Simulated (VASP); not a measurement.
# LiNbO3 (R3c) in VASP: further runs

LiNbO3 is run at these levels: LDA; tasks: single point.

Everything below comes from runs of VASP 6.6.1. Logs are shortened: lines on timing, memory, paths and dates and some standing lists are left out, and cuts for length are marked.

## Step 1: The cell of the first run

The structure is trigonal, space group R3c (No. 161). Conventional cell: a = 5.010 Å, b = 5.010 Å, c = 13.489 Å, α = 90.00°, β = 90.00°, γ = 120.00°. Within 2.6 Å of Li (site symmetry 3) lie 6 O at 1.95 to 2.16 Å. Within 2.5 Å of Nb (site symmetry 3) lie 6 O at 1.87 to 2.09 Å. O (site symmetry 1) has 2 Nb at 1.87 to 2.09 Å and 2 Li at 1.95 to 2.16 Å within 2.5 Å.

## Step 2: Single point, LDA (9.78 Å³/atom)

INCAR reads:

```
SYSTEM = LiNbO3
PREC     = Accurate       ! precision mode
ENCUT    = 520            ! plane-wave cutoff, eV
EDIFF    = 1E-6           ! SCF threshold, eV
ISMEAR   = 0              ! smearing method
SIGMA    = 0.01           ! smearing width, eV
LREAL    = .FALSE.        ! projectors in reciprocal space
LASPH    = .TRUE.         ! aspherical terms in the spheres
NELM     = 100            ! most SCF steps
ALGO     = Normal         ! electronic algorithm
ISIF     = 2              ! what is computed and relaxed
LWAVE    = .FALSE.        ! write WAVECAR
LCHARG   = .TRUE.         ! write CHGCAR
GGA      = CA             ! functional
LELF     = .TRUE.         ! ELF
LVHAR    = .TRUE.       
NBANDS   = 45             ! bands
LUSENCCL = .FALSE.
```

KPOINTS reads:

```
regular mesh
0
G
  3 3 3
  0 0 0
```

POSCAR reads:

```
LiNbO3
1.0
    2.5051942986      1.4463746010      4.4962781441
   -2.5051942986      1.4463746010      4.4962781441
    0.0000000000     -2.8927492069      4.4962781426
Li Nb O
2 2 6
Direct
    0.7161062721      0.7161062721      0.7161062721
    0.2161062721      0.2161062721      0.2161062721
    1.0001744670      1.0001744670      1.0001744670
    0.5001744670      0.5001744670      0.5001744670
    0.2860106933      0.6226578921      0.9032356755
    0.6226578921      0.9032356755      0.2860106933
    0.9032356755      0.2860106933      0.6226578921
    0.4032356755      0.1226578921      0.7860106933
    0.7860106933      0.4032356755      0.1226578921
    0.1226578921      0.7860106933      0.4032356755
```

Potentials or basis: VASP PAW LDA potentials, release 64 (Li_sv, Nb_sv, O).

On the command line:

```bash
> cat potpaw_LDA.64/Li_sv/POTCAR potpaw_LDA.64/Nb_sv/POTCAR potpaw_LDA.64/O/POTCAR > POTCAR
> mpirun -np 1 vasp_std > vasp.out
```

OUTCAR:

```text
SYSTEM = LiNbO3
   PREC = Accurate
   ENCUT = 520
   EDIFF = 1E-6
   ISMEAR = 0
   LREAL = .FALSE.
   LASPH = .TRUE.
   NELM = 100
   ISIF = 2
   GGA = CA

 ion  position               nearest neighbor table
   1  0.716  0.716  0.716-  10 1.95   9 1.95   8 1.95   5 2.16   6 2.16   7 2.16
   2  0.216  0.216  0.216-   5 1.95   7 1.95   6 1.95  10 2.16   8 2.16   9 2.16
   3  0.000  0.000  0.000-   6 1.87   7 1.87   5 1.87   8 2.09  10 2.09   9 2.09
   4  0.500  0.500  0.500-   8 1.87   9 1.87  10 1.87   6 2.09   5 2.09   7 2.09
   5  0.286  0.623  0.903-   3 1.87   2 1.95   4 2.09   1 2.16
   6  0.623  0.903  0.286-   3 1.87   2 1.95   4 2.09   1 2.16
   7  0.903  0.286  0.623-   3 1.87   2 1.95   4 2.09   1 2.16
   8  0.403  0.123  0.786-   4 1.87   1 1.95   3 2.09   2 2.16
   9  0.786  0.403  0.123-   4 1.87   1 1.95   3 2.09   2 2.16
  10  0.123  0.786  0.403-   4 1.87   1 1.95   3 2.09   2 2.16

  LATTYP: Found a trigonal (rhomboedric) cell.
 ALAT       =     5.3464488316
 COS(alpha) =     0.5608812359

  Lattice vectors:

 A1 = (   2.5051942986,   1.4463746010,   4.4962781441)
 A2 = (  -2.5051942986,   1.4463746010,   4.4962781441)
 A3 = (   0.0000000000,  -2.8927492069,   4.4962781426)

Analysis of symmetry for initial positions (statically):
=====================================================================
 Subroutine PRICEL returns:
 Original cell was already a primitive cell.

 Routine SETGRP: Setting up the symmetry group for a
 trigonal (rhombohedral) supercell.

 Subroutine GETGRP returns: Found  6 space group operations
 (whereof  3 operations were pure point group operations)
 out of a pool of 12 trial point group operations.

The static configuration has the point symmetry C_3 .
 The point group associated with its full space group is C_3v.

Analysis of symmetry for dynamics (positions and initial velocities):
=====================================================================
 Subroutine PRICEL returns:
 Original cell was already a primitive cell.

 Routine SETGRP: Setting up the symmetry group for a
 trigonal (rhombohedral) supercell.

 Subroutine GETGRP returns: Found  6 space group operations
 (whereof  3 operations were pure point group operations)
 out of a pool of 12 trial point group operations.

The dynamic configuration has the point symmetry C_3 .
 The point group associated with its full space group is C_3v.

[... 100 lines left out ...]
   NFREE  =      0    steps in history (QN), initial steepest desc. (CG)
   ISIF   =      2    stress and relaxation
   ISYM   =      2    0-nonsym 1-usesym 2-fastsym
   POTIM  = 0.5000    time-step for ionic-motion
   TEBEG  =    0.0;   TEEND  =   0.0 temperature during run
   PSTRESS=    0.0 pullay stress
   NELECT =      68.0000    total number of electrons
   NUPDOWN=      -1.0000    fix difference up-down
   EMIN   =  10.00;   EMAX   =-10.00  energy-range for DOS
   EFERMI =   0.00;   METHOD = LEGACY
   ISMEAR =     0;   SIGMA  =   0.01  broadening in eV -4-tet -1-fermi 0-gaus
   EFERMI_NEDOS =   21; number of points for ismear=-14 and -15
   IALGO  =     38    algorithm
   IMIX   =      4    mixing-type and parameters
     AMIX     =   0.40;   BMIX     =  1.00
     AMIX_MAG =   1.60;   BMIX_MAG =  1.00
  volume/ion in A,a.u.               =       9.78        65.97
  Fermi-wavevector in a.u.,A,eV,Ry     =   1.450560  2.741160 28.628336  2.104123
  Thomas-Fermi vector in A             =   2.568158
   LORBIT       =      0    0 simple, 1 ext, 2 COOP (PROOUT), +10 PAW based schemes
   GGA     = CA    functional components
   LHFCALC =     F    Hartree Fock is set to
   AEXX    =    0.0000 exact exchange contribution
   IVDW    =     0    specifies the selected vdW correction
   LEPSILON=     F    determine dielectric tensor
   LRPA    =     F    only Hartree local field effects (RPA)
 non-spin polarized calculation
 Gauss-broadening in eV      SIGMA  =   0.01
  energy-cutoff  :      520.00
  volume of cell :       97.75
 maximum number of plane-waves:      2648
   NGX = 19   NGY = 19   NGZ = 19

 number of electron      67.9999988 magnetization

 Free energy of the ion-electron system (eV)
  ---------------------------------------------------
  ext. energy  EPLUGINS =         0.00000000
  ---------------------------------------------------
  free energy    TOTEN  =       -87.52245358 eV

  energy without entropy =      -87.52245358  energy(sigma->0) =      -87.52245358

 E-fermi :   4.1679     XC(G=0): -11.8054

 val. band max:        4.0326218744   @ k =   0.0000   0.0000   0.0000
 cond. band min:       7.6733221273   @ k =  -0.3333   0.3333   0.0000
 fundamental gap:      3.6407002529
 Fermi energy:         4.1679012356

 k-point     1 :       0.0000    0.0000    0.0000
  band No.  band energies     occupation
      1     -49.6219      2.00000
      2     -49.5987      2.00000
      3     -36.9259      2.00000
      4     -36.9203      2.00000
      5     -26.1853      2.00000
      6     -26.1853      2.00000
[... 277 lines left out ...]
     44      13.5928      0.00000
     45      14.7134      0.00000

------------------------ aborting loop because EDIFF is reached ----------------------------------------

  FORCE on cell =-STRESS in cart. coord.  units (eV):
  Direction    XX          YY          ZZ          XY          YZ          ZX
  --------------------------------------------------------------------------------------
  -------------------------------------------------------------------------------------
  Total        2.1051737      2.1051737      3.0437486      0.0000000     -0.0000000      0.0000000
  in kB       34.5041940     34.5041940     49.8876150      0.0000000     -0.0000000      0.0000000
  external PRESSURE =      39.6320010 kB  Pullay stress =       0.0000000 kB

 VOLUME and BASIS-vectors are now :
 -----------------------------------------------------------------------------
  energy-cutoff  :      520.00
  volume of cell :       97.75
      direct lattice vectors                 reciprocal lattice vectors
     2.505194299  1.446374601  4.496278144     0.199585318  0.115230637  0.074135390
    -2.505194299  1.446374601  4.496278144    -0.199585318  0.115230637  0.074135390
     0.000000000 -2.892749207  4.496278143     0.000000000 -0.230461274  0.074135390

 POSITION                                       TOTAL-FORCE (eV/Angst)
 -----------------------------------------------------------------------------------
      0.00000     -0.00000      9.65944         0.000000      0.000000     -0.000759
      0.00000     -0.00000      2.91502         0.000000      0.000000     -0.000759
      0.00000     -0.00000      0.00235         0.000000     -0.000000      0.227828
      0.00000     -0.00000      6.74677         0.000000     -0.000000      0.227828
     -0.84337     -1.29856      8.14683        -0.051589      0.128516     -0.075690
     -0.70290      1.37966      8.14683         0.137093     -0.019581     -0.075690
      1.54627     -0.08110      8.14683        -0.085504     -0.108936     -0.075690
      0.70290     -1.51309      5.89869        -0.137093     -0.019581     -0.075690
      0.95893      1.36528      5.89869         0.085504     -0.108936     -0.075690
     -1.66183      0.14782      5.89869         0.051589      0.128516     -0.075690
 -----------------------------------------------------------------------------------
    total drift:                               -0.000000      0.000000      0.001120

  FREE ENERGIE OF THE ION-ELECTRON SYSTEM (eV)
  ---------------------------------------------------
  free  energy   TOTEN  =       -87.5224535819 eV

  energy  without entropy=      -87.5224535819  energy(sigma->0) =      -87.52245358
```

Wall time 23 s (1 × NVIDIA H100 80GB with 1 thread of AMD EPYC 7R13 (Zen 3), shared host); peak memory 1.2 GiB.

Results:

```yaml
Free_energy: -87.5225 eV
Largest_force: 0.228 eV/Å
Band_gap_on_the_k_mesh: 3.64 eV (least direct gap 3.68 eV)
```

Forces on the atoms (eV/Å):
```
Li   0.000  0.000 -0.001
Li   0.000  0.000 -0.001
Nb   0.000  0.000  0.228
Nb   0.000  0.000  0.228
O   -0.052  0.129 -0.076
O    0.137 -0.020 -0.076
O   -0.086 -0.109 -0.076
O   -0.137 -0.020 -0.076
O    0.086 -0.109 -0.076
O    0.052  0.129 -0.076
```

Levels at points of the mesh, in eV from the valence-band top:
```tsv
k point	band 32	band 33	band 34	band 35	band 36	band 37
(0.00, 0.00, 0.00)	-0.42	0.00	0.00	3.78	3.78	4.14
```

Caveat: the k points lie up to 0.51 Å⁻¹ apart; the cutoff is under 1.25 times the usual one of these potentials, so pressure, stress and relaxed cells hold a basis-set (Pulay) error. A k mesh can miss the band edges.

## Step 3: Single point, LDA (10.20 Å³/atom)

This run uses another cell than the first one, of 10.20 Å³/atom.

INCAR reads:

```
PREC     = Accurate       # precision mode
ENCUT    = 520            # plane-wave cutoff, eV
EDIFF    = 1E-6           # SCF threshold, eV
ISMEAR   = 0              # smearing method
SIGMA    = 0.01           # smearing width, eV
LREAL    = False          # projectors in reciprocal space
LASPH    = True           # aspherical terms in the spheres
NELM     = 80             # most SCF steps
ALGO     = Normal         # electronic algorithm
ISIF     = 2              # what is computed and relaxed
LWAVE    = False          # write WAVECAR
LCHARG   = False          # write CHGCAR
GGA      = CA             # functional
NBANDS   = 45             # bands
LUSENCCL = False
```

KPOINTS reads:

```
Automatic mesh
0
Gamma
  3 3 3
```

POSCAR reads:

```
LiNbO3
1.0
    2.5409876244      1.4670398873      4.5605193684
   -2.5409876244      1.4670398873      4.5605193684
    0.0000000000     -2.9340797795      4.5605193668
Li Nb O
2 2 6
Direct
    0.7175276311      0.7175276311      0.7175276311
    0.2175276311      0.2175276311      0.2175276311
    1.0001210968      1.0001210968      1.0001210968
    0.5001210968      0.5001210968      0.5001210968
    0.2825219578      0.6308846001      0.8971297141
    0.6308846001      0.8971297141      0.2825219578
    0.8971297141      0.2825219578      0.6308846001
    0.3971297141      0.1308846001      0.7825219578
    0.7825219578      0.3971297141      0.1308846001
    0.1308846001      0.7825219578      0.3971297141
```

Potentials or basis: VASP PAW LDA potentials, release 64 (Li_sv, Nb_sv, O).

On the command line:

```bash
> cat potpaw_LDA.64/Li_sv/POTCAR potpaw_LDA.64/Nb_sv/POTCAR potpaw_LDA.64/O/POTCAR > POTCAR
> mpirun -np 1 vasp_std > vasp.out
```

Wall time 25 s (1 × NVIDIA H100 80GB with 1 thread of AMD EPYC 7R13 (Zen 3), shared host); peak memory 1.2 GiB.

It converged, with:

* Free energy: -87.5873 eV
* Largest force: 0.220 eV/Å
* Band gap on the k mesh: 3.61 eV (least direct gap 3.65 eV)

Forces in eV/Å, atoms in the order of the input:
```
Li   0.000  0.000 -0.004
Li   0.000  0.000 -0.004
Nb   0.000  0.000  0.220
Nb   0.000  0.000  0.220
O   -0.055  0.133 -0.072
O    0.142 -0.019 -0.072
O   -0.087 -0.114 -0.072
O   -0.142 -0.019 -0.072
O    0.087 -0.114 -0.072
O    0.055  0.133 -0.072
```

Levels at points of the mesh, in eV from the valence-band top:
```csv
k point,band 30,band 31,band 32,band 33,band 34,band 35,band 36,band 37,band 38,band 39
"(0.00, 0.00, 0.00)",-0.66,-0.54,-0.54,0.00,0.00,3.65,3.65,4.06,5.18,5.18
```

Caveat: the k points lie up to 0.50 Å⁻¹ apart; the cutoff is under 1.25 times the usual one of these potentials, so pressure, stress and relaxed cells hold a basis-set (Pulay) error. A k mesh can miss the band edges.

## Step 4: Single point, LDA

This run uses another cell than the first one, of 10.63 Å³/atom.

INCAR reads:

```
SYSTEM = LiNbO3
PREC = Accurate ; ENCUT = 520
EDIFF = 1E-6 ; ISMEAR = 0
SIGMA = 0.01 ; LREAL = .False.
LASPH = .True. ; NELM = 100
ALGO = Normal ; ISIF = 2
LWAVE = .False. ; LCHARG = .False.
NBANDS = 45 ; LUSENCCL = .False.
```

KPOINTS reads:

```
Automatic mesh
0
Gamma
  3 3 3
  0 0 0
```

POSCAR reads:

```
LiNbO3
1.0
    2.5758000000      1.4871388217      4.6230000005
   -2.5758000000      1.4871388217      4.6230000005
    0.0000000000     -2.9742776484      4.6229999989
Li Nb O
2 2 6
Direct
    0.7180669156      0.7180669156      0.7180669156
    0.2180669156      0.2180669156      0.2180669156
    0.9998111580      0.9998111580      0.9998111580
    0.4998111580      0.4998111580      0.4998111580
    0.2800920057      0.6392047340      0.8910101866
    0.6392047340      0.8910101866      0.2800920057
    0.8910101866      0.2800920057      0.6392047340
    0.3910101866      0.1392047340      0.7800920057
    0.7800920057      0.3910101866      0.1392047340
    0.1392047340      0.7800920057      0.3910101866
```

On the command line:

```bash
> cat potpaw_LDA.64/Li_sv/POTCAR potpaw_LDA.64/Nb_sv/POTCAR potpaw_LDA.64/O/POTCAR > POTCAR
> mpirun -np 1 vasp_std > vasp.out
```

Wall time 23 s (1 × NVIDIA H100 80GB with 1 thread of AMD EPYC 7R13 (Zen 3), shared host); peak memory 1.2 GiB.

The run converged. Its results:

- Free energy: -87.5117 eV
- Largest force: 0.215 eV/Å
- Band gap on the k mesh: 3.57 eV

Forces on the atoms (eV/Å):
```
Li   0.000  0.000 -0.008
Li   0.000  0.000 -0.008
Nb   0.000  0.000  0.215
Nb   0.000  0.000  0.215
O   -0.061  0.131 -0.069
O    0.144 -0.012 -0.069
O   -0.083 -0.119 -0.069
O   -0.144 -0.012 -0.069
O    0.083 -0.119 -0.069
O    0.061  0.131 -0.069
```

Levels at points of the mesh, in eV from the valence-band top:
```csv
k point,band 32,band 33,band 34,band 35,band 36,band 37
"(0.00, 0.00, 0.00)",-0.50,0.00,0.00,3.57,3.57,4.02
```

Caveat: the k points lie up to 0.49 Å⁻¹ apart; the cutoff is under 1.25 times the usual one of these potentials, so pressure, stress and relaxed cells hold a basis-set (Pulay) error. A k mesh can miss the band edges.

(Part 1 of 2 ends here.)
